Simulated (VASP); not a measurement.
# ZrZnF6 (Fm-3m) in VASP: notebook

The runs below take ZrZnF6 through single point, with PBEsol.

All numbers are computed with VASP 6.6.1; they aren't measurements. Logs are shortened: lines on timing, memory, paths and dates and some standing lists are left out, and cuts for length are marked.

## Step 1: The cell of the first run

Symmetry: Fm-3m, No. 225, cubic system. Conventional cell: a = 8.058 Å, b = 8.058 Å, c = 8.058 Å, α = 90.00°, β = 90.00°, γ = 90.00°. Within 2.7 Å of Zr (site symmetry m-3m) lie 6 F at 2.01 Å. Zn (site symmetry m-3m) has 6 F at 2.02 Å within 2.7 Å. F (site symmetry 4mm) has 1 Zr at 2.01 Å and 1 Zn at 2.02 Å within 2.7 Å.

## Step 2: Single point, PBEsol

File INCAR:

```
SYSTEM = ZrZnF6
ALGO = Normal
EDIFF = 1E-7
ENCUT = 520
GGA = PS
ISIF = 2
ISMEAR = 0
LASPH = .True.
LCHARG = .False.
LREAL = .False.
LWAVE = .False.
NBANDS = 43
NELM = 60
PREC = Accurate
SIGMA = 0.01
```

File KPOINTS:

```
k-points
0
Gamma
  4 4 4
  0 0 0
```

File POSCAR:

```
ZrZnF6
1.0
    0.0000000000      4.0288961000      4.0288961000
    4.0288961000      0.0000000000      4.0288961000
    4.0288961000      4.0288961000      0.0000000000
Zr Zn F
1 1 6
Direct
    0.0000000000      0.0000000000      0.0000000000
    0.5000000000      0.5000000000      0.5000000000
    0.7501398600      0.2498601400      0.2498601400
    0.2498601400      0.7501398600      0.7501398600
    0.2498601400      0.7501398600      0.2498601400
    0.7501398600      0.2498601400      0.7501398600
    0.2498601400      0.2498601400      0.7501398600
    0.7501398600      0.7501398600      0.2498601400
```

Potentials or basis: VASP PAW PBE potentials, release 64 (Zr_sv, Zn, F).

The run is started by

```bash
cat potpaw_PBE.64/Zr_sv/POTCAR potpaw_PBE.64/Zn/POTCAR potpaw_PBE.64/F/POTCAR > POTCAR
mpirun -np 1 vasp_std > vasp.out
```

OUTCAR:

```text
SYSTEM = ZrZnF6
   EDIFF = 1E-7
   ENCUT = 520
   GGA = PS
   ISIF = 2
   ISMEAR = 0
   LASPH = .True.
   LREAL = .False.
   NELM = 60
   PREC = Accurate

 ion  position               nearest neighbor table
   1  0.000  0.000  0.000-   3 2.01   4 2.01   5 2.01   6 2.01   7 2.01   8 2.01
   2  0.500  0.500  0.500-   3 2.02   4 2.02   5 2.02   6 2.02   7 2.02   8 2.02
   3  0.750  0.250  0.250-   1 2.01   2 2.02
   4  0.250  0.750  0.750-   1 2.01   2 2.02
   5  0.250  0.750  0.250-   1 2.01   2 2.02
   6  0.750  0.250  0.750-   1 2.01   2 2.02
   7  0.250  0.250  0.750-   1 2.01   2 2.02
   8  0.750  0.750  0.250-   1 2.01   2 2.02

  LATTYP: Found a face centered cubic cell.
 ALAT       =     8.0577922000

  Lattice vectors:

 A1 = (   0.0000000000,   4.0288961000,   4.0288961000)
 A2 = (   4.0288961000,   0.0000000000,   4.0288961000)
 A3 = (   4.0288961000,   4.0288961000,   0.0000000000)

Analysis of symmetry for initial positions (statically):
=====================================================================
 Subroutine PRICEL returns:
 Original cell was already a primitive cell.

 Routine SETGRP: Setting up the symmetry group for a
 face centered cubic supercell.

 Subroutine GETGRP returns: Found 48 space group operations
 (whereof 48 operations were pure point group operations)
 out of a pool of 48 trial point group operations.

The static configuration has the point symmetry O_h .

Analysis of symmetry for dynamics (positions and initial velocities):
=====================================================================
 Subroutine PRICEL returns:
 Original cell was already a primitive cell.

 Routine SETGRP: Setting up the symmetry group for a
 face centered cubic supercell.

 Subroutine GETGRP returns: Found 48 space group operations
 (whereof 48 operations were pure point group operations)
 out of a pool of 48 trial point group operations.

The dynamic configuration has the point symmetry O_h .

 Subroutine INISYM returns: Found 48 space group operations
 (whereof 48 operations are pure point group operations),
 and found     1 'primitive' translations

----------------------------------------------------------------------------------------

                                     Primitive cell

  volume of cell :     130.7941

  direct lattice vectors                    reciprocal lattice vectors
     0.000000000  4.028896100  4.028896100    -0.124103473  0.124103473  0.124103473
     4.028896100  0.000000000  4.028896100     0.124103473 -0.124103473  0.124103473
     4.028896100  4.028896100  0.000000000     0.124103473  0.124103473 -0.124103473

  length of vectors
     5.697719506  5.697719506  5.697719506     0.214953521  0.214953521  0.214953521

  position of ions in fractional coordinates (direct lattice)
     0.000000000  0.000000000  0.000000000
     0.500000000  0.500000000  0.500000000
     0.750139860  0.249860140  0.249860140
     0.249860140  0.750139860  0.750139860
     0.249860140  0.750139860  0.249860140
     0.750139860  0.249860140  0.750139860
     0.249860140  0.249860140  0.750139860
     0.750139860  0.750139860  0.249860140

  ion indices of the primitive-cell ions
   primitive index   ion index
                 1           1
                 2           2
                 3           3
                 4           4
                 5           5
                 6           6
                 7           7
                 8           8

----------------------------------------------------------------------------------------

 KPOINTS: k-points

Automatic generation of k-mesh.
 Grid dimensions read from file:
 generate k-points for:    4    4    4

 Generating k-lattice:

  Cartesian coordinates                     Fractional coordinates (reciprocal lattice)
    -0.031025868  0.031025868  0.031025868     0.250000000  0.000000000  0.000000000
     0.031025868 -0.031025868  0.031025868     0.000000000  0.250000000  0.000000000
     0.031025868  0.031025868 -0.031025868     0.000000000  0.000000000  0.250000000

  Length of vectors
     0.053738380  0.053738380  0.053738380

  Shift w.r.t. Gamma in fractional coordinates (k-lattice)
     0.000000000  0.000000000  0.000000000

 Subroutine IBZKPT returns following result:
 ===========================================

 Found      8 irreducible k-points:

 Following reciprocal coordinates:
            Coordinates               Weight
  0.000000  0.000000  0.000000      1.000000
  0.250000  0.000000  0.000000      8.000000
  0.500000  0.000000  0.000000      4.000000
  0.250000  0.250000  0.000000      6.000000
  0.500000  0.250000  0.000000     24.000000
 -0.250000  0.250000  0.000000     12.000000
  0.500000  0.500000  0.000000      3.000000
 -0.250000  0.500000  0.250000      6.000000
   k-points           NKPTS =      8   k-points in BZ     NKDIM =      8   number of bands    NBANDS=     43
   number of dos      NEDOS =    301   number of ions     NIONS =      8
   total plane-waves  NPLWV =  74088
   dimension x,y,z NGX =    42 NGY =   42 NGZ =   42
   dimension x,y,z NGXF=    84 NGYF=   84 NGZF=   84
   ions per type =               1   1   6
   NGX,Y,Z   is equivalent  to a cutoff of  12.25, 12.25, 12.25 a.u.
   NGXF,Y,Z  is equivalent  to a cutoff of  24.51, 24.51, 24.51 a.u.
 SYSTEM =  ZrZnF6
   PREC   = accura    normal or accurate (medium, high low for compatibility)
   ISTART =      0    job   : 0-new  1-cont  2-samecut
   ICHARG =      2    charge: 1-file 2-atom 10-const
   ISPIN  =      1    spin polarized calculation?
   LNONCOLLINEAR =      F non collinear calculations
   LSORBIT =      F    spin-orbit coupling
   LASPH  =      T    aspherical Exc in radial PAW
   ENCUT  =  520.0 eV  38.22 Ry    6.18 a.u.  10.59 10.59 10.59*2*pi/ulx,y,z
   NELM   =     60;   NELMIN=  2; NELMDL= -5     # of ELM steps
   EDIFF  = 0.1E-06   stopping-criterion for ELM
   LREAL  =      F    real-space projection
   EDIFFG = 0.1E-05   stopping-criterion for IOM
   NSW    =      0    number of steps for IOM
   IBRION =     -1    ionic relax: 0-MD 1-quasi-New 2-CG
   NFREE  =      0    steps in history (QN), initial steepest desc. (CG)
   ISIF   =      2    stress and relaxation
   ISYM   =      2    0-nonsym 1-usesym 2-fastsym
   POTIM  = 0.5000    time-step for ionic-motion
   TEBEG  =    0.0;   TEEND  =   0.0 temperature during run
   PSTRESS=    0.0 pullay stress
   NELECT =      66.0000    total number of electrons
   NUPDOWN=      -1.0000    fix difference up-down
   EMIN   =  10.00;   EMAX   =-10.00  energy-range for DOS
   EFERMI =   0.00;   METHOD = LEGACY
   ISMEAR =     0;   SIGMA  =   0.01  broadening in eV -4-tet -1-fermi 0-gaus
   EFERMI_NEDOS =   21; number of points for ismear=-14 and -15
   IALGO  =     38    algorithm
   IMIX   =      4    mixing-type and parameters
     AMIX     =   0.40;   BMIX     =  1.00
     AMIX_MAG =   1.60;   BMIX_MAG =  1.00
  volume/ion in A,a.u.               =      16.35       110.33
  Fermi-wavevector in a.u.,A,eV,Ry     =   1.303347  2.462969 23.112401  1.698714
  Thomas-Fermi vector in A             =   2.434355
   LORBIT       =      0    0 simple, 1 ext, 2 COOP (PROOUT), +10 PAW based schemes
   GGA     = PS    functional components
   LHFCALC =     F    Hartree Fock is set to
   AEXX    =    0.0000 exact exchange contribution
   IVDW    =     0    specifies the selected vdW correction
   LEPSILON=     F    determine dielectric tensor
   LRPA    =     F    only Hartree local field effects (RPA)
 non-spin polarized calculation
 Gauss-broadening in eV      SIGMA  =   0.01
  energy-cutoff  :      520.00
  volume of cell :      130.79
 maximum number of plane-waves:      3543
   NGX = 21   NGY = 21   NGZ = 21

 number of electron      65.9999975 magnetization

 Free energy of the ion-electron system (eV)
  ---------------------------------------------------
  ext. energy  EPLUGINS =         0.00000000
  ---------------------------------------------------
  free energy    TOTEN  =       -47.97094086 eV

  energy without entropy =      -47.97094086  energy(sigma->0) =      -47.97094086

 E-fermi :  -2.4407     XC(G=0):  -8.3553

 val. band max:       -2.5521580683   @ k =   0.5000   0.0000   0.0000
 cond. band min:       3.6001314926   @ k =   0.5000   0.0000   0.0000
 fundamental gap:      6.1522895609
 Fermi energy:        -2.4407438464

 k-point     1 :       0.0000    0.0000    0.0000
  band No.  band energies     occupation
      1     -49.3148      2.00000
      2     -27.9388      2.00000
      3     -27.9388      2.00000
      4     -27.9388      2.00000
      5     -23.3565      2.00000
      6     -23.0507      2.00000
[... 35 lines left out ...]
     42      10.3780      0.00000
     43      10.3780      0.00000

 k-point     2 :       0.2500    0.0000    0.0000
  band No.  band energies     occupation
      1     -49.3148      2.00000
      2     -27.9458      2.00000
      3     -27.9377      2.00000
      4     -27.9377      2.00000
      5     -23.2525      2.00000
      6     -23.0833      2.00000
[... 35 lines left out ...]
     42      10.1219      0.00000
     43      10.5961      0.00000

 k-point     3 :       0.5000    0.0000    0.0000
  band No.  band energies     occupation
      1     -49.3148      2.00000
      2     -27.9527      2.00000
      3     -27.9365      2.00000
      4     -27.9365      2.00000
      5     -23.1152      2.00000
      6     -23.1131      2.00000
[... 35 lines left out ...]
     42      11.0153      0.00000
     43      11.0251      0.00000

 k-point     4 :       0.2500    0.2500    0.0000
  band No.  band energies     occupation
      1     -49.3148      2.00000
      2     -27.9420      2.00000
      3     -27.9397      2.00000
      4     -27.9397      2.00000
      5     -23.2716      2.00000
      6     -23.1141      2.00000
[... 35 lines left out ...]
     42       9.6184      0.00000
     43       9.6184      0.00000

 k-point     5 :       0.5000    0.2500    0.0000
  band No.  band energies     occupation
      1     -49.3148      2.00000
      2     -27.9470      2.00000
      3     -27.9391      2.00000
      4     -27.9385      2.00000
      5     -23.2447      2.00000
      6     -23.0805      2.00000
[... 35 lines left out ...]
     42       9.4493      0.00000
     43       9.7928      0.00000

 k-point     6 :      -0.2500    0.2500    0.0000
  band No.  band energies     occupation
      1     -49.3148      2.00000
      2     -27.9473      2.00000
      3     -27.9406      2.00000
      4     -27.9365      2.00000
      5     -23.1725      2.00000
      6     -23.1145      2.00000
[... 35 lines left out ...]
     42       9.4016      0.00000
     43      10.5858      0.00000

 k-point     7 :       0.5000    0.5000    0.0000
  band No.  band energies     occupation
      1     -49.3148      2.00000
      2     -27.9424      2.00000
      3     -27.9405      2.00000
      4     -27.9405      2.00000
      5     -23.3435      2.00000
      6     -23.0457      2.00000
[... 35 lines left out ...]
     42       9.1864      0.00000
     43       9.1864      0.00000

 k-point     8 :      -0.2500    0.5000    0.2500
  band No.  band energies     occupation
      1     -49.3148      2.00000
      2     -27.9419      2.00000
      3     -27.9415      2.00000
      4     -27.9415      2.00000
      5     -23.2635      2.00000
      6     -23.1137      2.00000
[... 35 lines left out ...]
     42       8.7658      0.00000
     43      10.2820      0.00000

------------------------ aborting loop because EDIFF is reached ----------------------------------------

  FORCE on cell =-STRESS in cart. coord.  units (eV):
  Direction    XX          YY          ZZ          XY          YZ          ZX
  --------------------------------------------------------------------------------------
  -------------------------------------------------------------------------------------
  Total       -0.2264778     -0.2264778     -0.2264778     -0.0000000      0.0000000      0.0000000
  in kB       -2.7742654     -2.7742654     -2.7742654     -0.0000000      0.0000000      0.0000000
  external PRESSURE =      -2.7742654 kB  Pullay stress =       0.0000000 kB

 VOLUME and BASIS-vectors are now :
 -----------------------------------------------------------------------------
  energy-cutoff  :      520.00
  volume of cell :      130.79
      direct lattice vectors                 reciprocal lattice vectors
     0.000000000  4.028896100  4.028896100    -0.124103473  0.124103473  0.124103473
     4.028896100  0.000000000  4.028896100     0.124103473 -0.124103473  0.124103473
     4.028896100  4.028896100  0.000000000     0.124103473  0.124103473 -0.124103473

 POSITION                                       TOTAL-FORCE (eV/Angst)
 -----------------------------------------------------------------------------------
      0.00000      0.00000      0.00000         0.000000      0.000000     -0.000000
      4.02890      4.02890      4.02890         0.000000      0.000000      0.000000
      2.01332      4.02890      4.02890        -0.146816      0.000000      0.000000
      6.04447      4.02890      4.02890         0.146816      0.000000      0.000000
      4.02890      2.01332      4.02890         0.000000     -0.146816      0.000000
      4.02890      6.04447      4.02890         0.000000      0.146816      0.000000
      4.02890      4.02890      2.01332         0.000000      0.000000     -0.146816
      4.02890      4.02890      6.04447         0.000000      0.000000      0.146816
 -----------------------------------------------------------------------------------
    total drift:                               -0.000000     -0.000000      0.000000

  FREE ENERGIE OF THE ION-ELECTRON SYSTEM (eV)
  ---------------------------------------------------
  free  energy   TOTEN  =       -47.9709408600 eV

  energy  without entropy=      -47.9709408600  energy(sigma->0) =      -47.97094086
```

Wall time 33 s (1 thread of Intel Xeon 6975P-C (Granite Rapids), shared host); peak memory 0.27 GiB.

What came out:

| Quantity | Value |
| --- | --- |
| Free energy | -47.9709 eV |
| Pressure | -0.3 GPa |
| Largest force | 0.147 eV/Å |
| Band gap on the k mesh | 6.15 eV, direct |

Forces on the atoms (eV/Å):
```
Zr   0.000  0.000  0.000
Zn   0.000  0.000  0.000
F   -0.147  0.000  0.000
F    0.147  0.000  0.000
F    0.000 -0.147  0.000
F    0.000  0.147  0.000
F    0.000  0.000 -0.147
F    0.000  0.000  0.147
```

Levels at points of the mesh, in eV from the valence-band top:
| k point | band 30 | band 31 | band 32 | band 33 | band 34 | band 35 | band 36 | band 37 |
| --- | --- | --- | --- | --- | --- | --- | --- | --- |
| (0.00, 0.00, 0.00) | -0.86 | -0.77 | -0.77 | -0.77 | 6.19 | 6.19 | 6.19 | 6.32 |
| (0.50, 0.00, 0.00) | -1.11 | -1.02 | 0.00 | 0.00 | 6.15 | 6.25 | 6.25 | 8.10 |
| (0.50, 0.50, 0.00) | -0.88 | -0.86 | -0.77 | -0.60 | 6.20 | 6.35 | 6.35 | 6.75 |

Caveat: the PAW data sets were made with another functional, which shifts forces and pressure a little.

## Step 3: Single point, PBEsol

File INCAR:

```
  ALGO = Normal
  EDIFF = 1E-6
  ENCUT = 520
  GGA = PS
  ISIF = 2
  ISMEAR = 0
  LASPH = T
  LCHARG = F
  LREAL = F
  LWAVE = F
  NBANDS = 43
  NELM = 80
  PREC = Accurate
  SIGMA = 0.01
```

File KPOINTS:

```
k-points
0
Gamma
  4 4 4
```

POSCAR is that of step 2.

Potentials or basis: VASP PAW PBE potentials, release 64 (Zr_sv, Zn, F).

The run is started by

```bash
cat potpaw_PBE.64/Zr_sv/POTCAR potpaw_PBE.64/Zn/POTCAR potpaw_PBE.64/F/POTCAR > POTCAR
mpirun -np 1 vasp_std > vasp.out
```

It took 30 s on 1 thread of Intel Xeon 6975P-C (Granite Rapids), shared host; peak memory 0.26 GiB.

Results (log left out):

| Quantity | Value |
| --- | --- |
| Free energy | -47.9709 eV |
| Pressure | -0.3 GPa |
| Largest force | 0.147 eV/Å |
| Band gap on the k mesh | 6.15 eV, direct |

Forces in eV/Å, atoms in the order of the input:
```
Zr   0.000  0.000  0.000
Zn   0.000  0.000  0.000
F   -0.147  0.000  0.000
F    0.147  0.000  0.000
F    0.000 -0.147  0.000
F    0.000  0.147  0.000
F    0.000  0.000 -0.147
F    0.000  0.000  0.147
```

Levels at points of the mesh, in eV from the valence-band top:
```
           k point  band 31  band 32  band 33  band 34  band 35  band 36
(0.00, 0.00, 0.00)    -0.77    -0.77    -0.77     6.19     6.19     6.19
(0.50, 0.00, 0.00)    -1.02     0.00     0.00     6.15     6.25     6.25
(0.50, 0.50, 0.00)    -0.86    -0.77    -0.60     6.20     6.35     6.35
```

Caveat: the PAW data sets were made with another functional, which shifts forces and pressure a little.
